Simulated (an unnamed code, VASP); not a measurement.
**Cross-check of TaC between VASP and the unnamed code**

One calculation is typed for both programs; each brings its own data sets. How far apart do they land? The cell is taken from a series of runs on this material, whose earlier steps may have relaxed, scaled, displaced or heated it; both programs get it as it stands.

Program: the unnamed code. Level of theory: plane waves, with VASP 6.6.1 beside it; LDA. Results are calculated unless marked as measured.

## (1) The starting structure

It takes space group I4/mmm (No. 139, tetragonal). Conventional cell: a = 3.128 Å, b = 3.128 Å, c = 4.325 Å, α = 90.00°, β = 90.00°, γ = 90.00°. Nearest to C lie 6 Ta at 2.16 to 2.21 Å. Nearest to Ta lie 6 C at 2.16 to 2.21 Å. Farther neighbours are not listed.

## (2) the unnamed code: zone-centre phonons, LDA, pair 1

The unnamed code runs on its PAW soft_1 files.

Second derivatives magnify differences that forces hide, and they need a tight electronic threshold.

File input.yaml:

```yaml
crystal:
  lattice:
    - [0.0, 2.212176293, 2.1627466939]
    - [2.212176293, 0.0, 2.1627466939]
    - [2.212176293, 2.212176293, 0.0]
  atoms:
    - { symbol: C, position: [0.5, 0.5, 0.5] }
    - { symbol: Ta, position: [0.0, 0.0, 0.0] }
kpoints:
  mp_grid: { grid: [16, 16, 16] }
hamiltonian:
  xc: lda
  pseudopotentials: { kind: paw, paw: { folder: soft_1 }, xc_functional: pbe }
scf:
  occupations: { method: methfessel_paxton, width: 0.2 }
output:
  eigenvalues: true
phonons:
  method: dfpt
```

Launch:

```
$ dft run input.yaml --threads 4 --pin off --max-ram 10240MiB --backend cpu --events-out ev --progress --plain --runs-dir out
```

Numbers of over 12 decimals in the logs are rounded to 6 here.

What it wrote:

```text
zone centre: on kpoints.mp_grid the ground state, and the responses unless they are solved on pairs of k-points, stand on 621 of the mesh's 4096 k-points, reduced under 8 symmetry operations, with k and −k counted as one. Each operation leaves every solved displacement unchanged or reverses it
Engine: dft, aarch64-unknown-linux-gnu
Pseudopotentials: kind: paw
Pseudopotential: C, paw, valence charge 4, recommended cutoff 420 eV (normal), soft_1/C.paw
Pseudopotential: Ta, paw, valence charge 13, recommended cutoff 420 eV (normal), soft_1/Ta.paw
Functional definition: SPW92
  exchange = slater_x
  correlation = pw_c
Crystal: 2 atoms, lattice volume = 21.168 Å³
Basis set: ecut = 420 eV, 411 PW (Γ), exchange–correlation on 48×48×48 points (8 copies of the dense FFT grid, shifted against one another)
Bands: 13, of which v1, the nominal top of the filled ones, is band 9 counted from 1 (8 counted from 0)
Symmetry: 16 space group operations
k-points: 621 of 4096 (irreducible under 8 space group operations)
Non-local potential: C, projectors of the file, l = 0: 2, l = 1: 2, l = 2: 1
Non-local potential: Ta, projectors of the file, l = 0: 3, l = 1: 2, l = 2: 2, l = 3: 1
PAW form: soft (Blöchl's): semilocal exchange-correlation on the pseudo side does not see the compensation charge
PAW frozen core: C, regenerated for the run's functional, and the local potential with it (the file was generated under x = pbe(κ = 0.804, μ = 0.219515), c = pbe(β = 0.066725))
PAW frozen core: Ta, regenerated for the run's functional, and the local potential with it (the file was generated under x = pbe(κ = 0.804, μ = 0.219515), c = pbe(β = 0.066725))
PAW one-centre angular grid: C, 110 points (default); XC on 64 Gauss nodes
PAW one-centre angular grid: Ta, 590 points (default); XC on 64 Gauss nodes
Initial density: superposition of atomic densities (chi_scale 0.1, normalization cell, long waves kept (reshape's long-wave potential 0.00 eV rms))
Initial wavefunctions: pseudopotential atomic-orbital guess
Functional: x = slater, c = lda
SCF iter   1: F=—  HF=-9928.646119 eV  |F-HF|=—  |Δ(HF+E_count)|=         —  Δρ=1.12e-1  dr2=3.59e0  ethr=3.10e-3  ⟨swp⟩=5.0  Hψ=87300  notcnv=0  defer=1
automatic band count: the SCF goes on with 17 bands, as 13 were too few: they end inside the smearing window of the response
preconditioner: auto → none  [metal: Δε(μ)=0.017 eV  Ē_g=15.696 eV  σ=0.200 eV  W_gap=0.07  n_scr=8 (ndim 8)  ℏωp=24.2 eV  f_vac=0.000  D(μ)=0.59/eV (n_scr^D=0)  sad-step TF]
SCF iter   2: F=—  HF=-9928.233161 eV  |F-HF|=—  |Δ(HF+E_count)|=   4.13e-1  S|Δr|=    0.00e0  Δρ=8.24e-2  dr2=1.98e0  ethr=3.10e-3  ⟨swp⟩=1.8  Hψ=16402  notcnv=0  defer=664
SCF iter   3: F=—  HF=-9927.730790 eV  |F-HF|=—  |Δ(HF+E_count)|=   5.02e-1  S|Δr|=    0.00e0  Δρ=1.72e-2  dr2=8.13e-2  ethr=3.10e-3  ⟨swp⟩=2.1  Hψ=14794  notcnv=0  defer=664
SCF iter   4: F=—  HF=-9927.709689 eV  |F-HF|=—  |Δ(HF+E_count)|=   2.11e-2  S|Δr|=    0.00e0  Δρ=8.87e-4  dr2=8.41e-5  ethr=4.79e-4  ⟨swp⟩=1.1  Hψ=15333  notcnv=0  defer=1622
SCF iter   5: F=—  HF=-9927.709756 eV  |F-HF|=—  |Δ(HF+E_count)|=   6.63e-5  S|Δr|=    0.00e0  Δρ=1.09e-4  dr2=1.14e-6  ethr=4.94e-7  ⟨swp⟩=2.2  Hψ=11892  notcnv=0  defer=1632
SCF iter   6: F=—  HF=-9927.709756 eV  |F-HF|=—  |Δ(HF+E_count)|=   1.34e-7  S|Δr|=    0.00e0  Δρ=1.55e-5  dr2=4.38e-8  ethr=6.70e-9  ⟨swp⟩=2.2  Hψ=12759  notcnv=0  defer=1683
SCF iter   7: F=—  HF=-9927.709756 eV  |F-HF|=—  |Δ(HF+E_count)|=   7.82e-9  S|Δr|=    0.00e0  Δρ=2.12e-6  dr2=7.55e-10  ethr=2.57e-10  ⟨swp⟩=1.9  Hψ=10753  notcnv=0  defer=1683
SCF iter   8: F=-9927.709756 eV  HF=-9927.709756 eV  |F-HF|=0.00e0  |Δ(HF+E_count)|=  1.00e-10  S|Δr|=    0.00e0  Δρ=2.08e-7  dr2=6.34e-12  ethr=1.00e-12  ⟨swp⟩=9.7  Hψ=56172  notcnv=0
SCF 1 converged in 8 iterations: F = -9927.709756 eV  dr2 = 6.34e-12
  greatest PAW one-centre occupation: 0.999 electrons in one spin orbital (limit 2), on the Ta atom at site 1 (counted from 0), in its partial waves of l = 0
DFPT response loops at Γ: preconditioner auto → Kerker (q_TF=auto, 2.630 Å⁻¹) (partly filled bands, converged f_vac=0.000); β = 1.00, the filter's whole step (`scf.mixing.beta` (0.50) is not read by the response loops under this deck's `scf.mixing.preconditioner`; to damp them name `kerker` or `kerker_dos`, under which they read `scf.mixing.beta`, and type it under 1.00, their step now; both keys bind the ground state too); Broyden in place of MSR1
SCF converged after 8 iterations
Stability not checked: this state was not tested for a lower state beside it, because cold or Methfessel-Paxton smearing, or corrected tetrahedra, fill the levels in a way that the test cannot read (fill_not_monotonic; see scf.lower_state_search)
Free energy (F): -9927.709756 eV
Harris-Foulkes:  -9927.709756 eV  (|F-HF|=0.00e0)
Internal energy: -9927.711579 eV  (E = F + TS)
E sigma→0 (E₀):  -9927.710212 eV
Entropy (-TS):   0.001824 eV (0.912 meV/atom)
Fermi energy:    20.496696 eV
--- Per-component energies (eV) ---
  E_band       = -55.535146
  E_kinetic    = 484.140275
  E_local      = -525.916942  (includes V_loc(G=0)·N_el)
  E_nonlocal   = 18.939228
  E_hartree    = 189.321569
  E_xc         = -367.706604
  E_vxc        = -295.028676  (∫ρ·V_xc dr)
  E_paw        = -8150.434771  (= ΣΔE_a)
  E_vpaw       = -116.312260  (= ΣTr[D̂ρ^β])
  E_aug_tail   = 0.000118  (compensation charges beyond the density's cutoff)
  E_ewald      = -1576.376283
  E_core_change = 0.321830  (= ΣΔE_core)
  E_smearing   = 0.001824  (= −TS)
  E_closure    = 0.000000  (closes the sum)
  Σ components = -9927.709756   (vs F -9927.709756, Δ=0.00e0)
--- Band table (eV; the first three rows and the last of 621) ---
  k-point 0: bands = [... 5 lower, 18.9778, 18.9778, 19.2501, 19.9655, 19.9655, 20.1173, 21.0356, 21.3220, ... 4 higher]
  k-point 1: bands = [... 5 lower, 18.4569, 18.7298, 18.9239, 19.5623, 19.6666, 20.3899, 21.9193, 22.1964, ... 4 higher]
  k-point 2: bands = [... 5 lower, 17.4283, 17.8583, 18.0178, 19.7292, 19.8223, 20.8293, 23.3102, 23.6141, ... 4 higher]
  k-point 620: bands = [... 5 lower, 15.6725, 16.1762, 18.6803, 18.6803, 23.3005, 24.8463, 24.8463, 28.0323, ... 4 higher]
--- Phonons (Γ-DFPT): 4 representative perturbations + reference, on 621 of 4096 k-points (Σ response iterations 12) ---
  k mesh reduced under 8 symmetry operations, with k and −k counted as one. Each operation leaves every solved displacement unchanged or reverses it
  ASR residual: 1.609e-4 → 0.000e0 eV/Å²; symmetrization residual: 6.177e-7 eV/Å²
  ASR residual per site (eV/Å²): 1.61e-4 7.64e-5
  Γ frequencies (cm⁻¹): 0.00 0.00 0.00 559.38 559.38 648.06
  non-analytic LO–TO correction: not included (Born effective charges unavailable; polar crystals: no LO–TO splitting at Γ)
```

Wall time 20 s (4 threads of Arm Neoverse V1, shared host); peak memory 0.83 GiB.

[end of part 1 of 3]

[Lines on the potential files, build, host, timing and source positions are cut from VASP's logs without a mark.]

[Logs are printed without paths, hosts, clocks, repeated set-up lines and the standing remarks that a program may print on its own settings, such as how far it seeks lower states.]

[Hosts, paths, dates, database ids (printed as entryN), source tags and the programs' standing remarks are cut or masked in the printed files.]

[VASP runs that did not converge can be left out without a line of their own.]
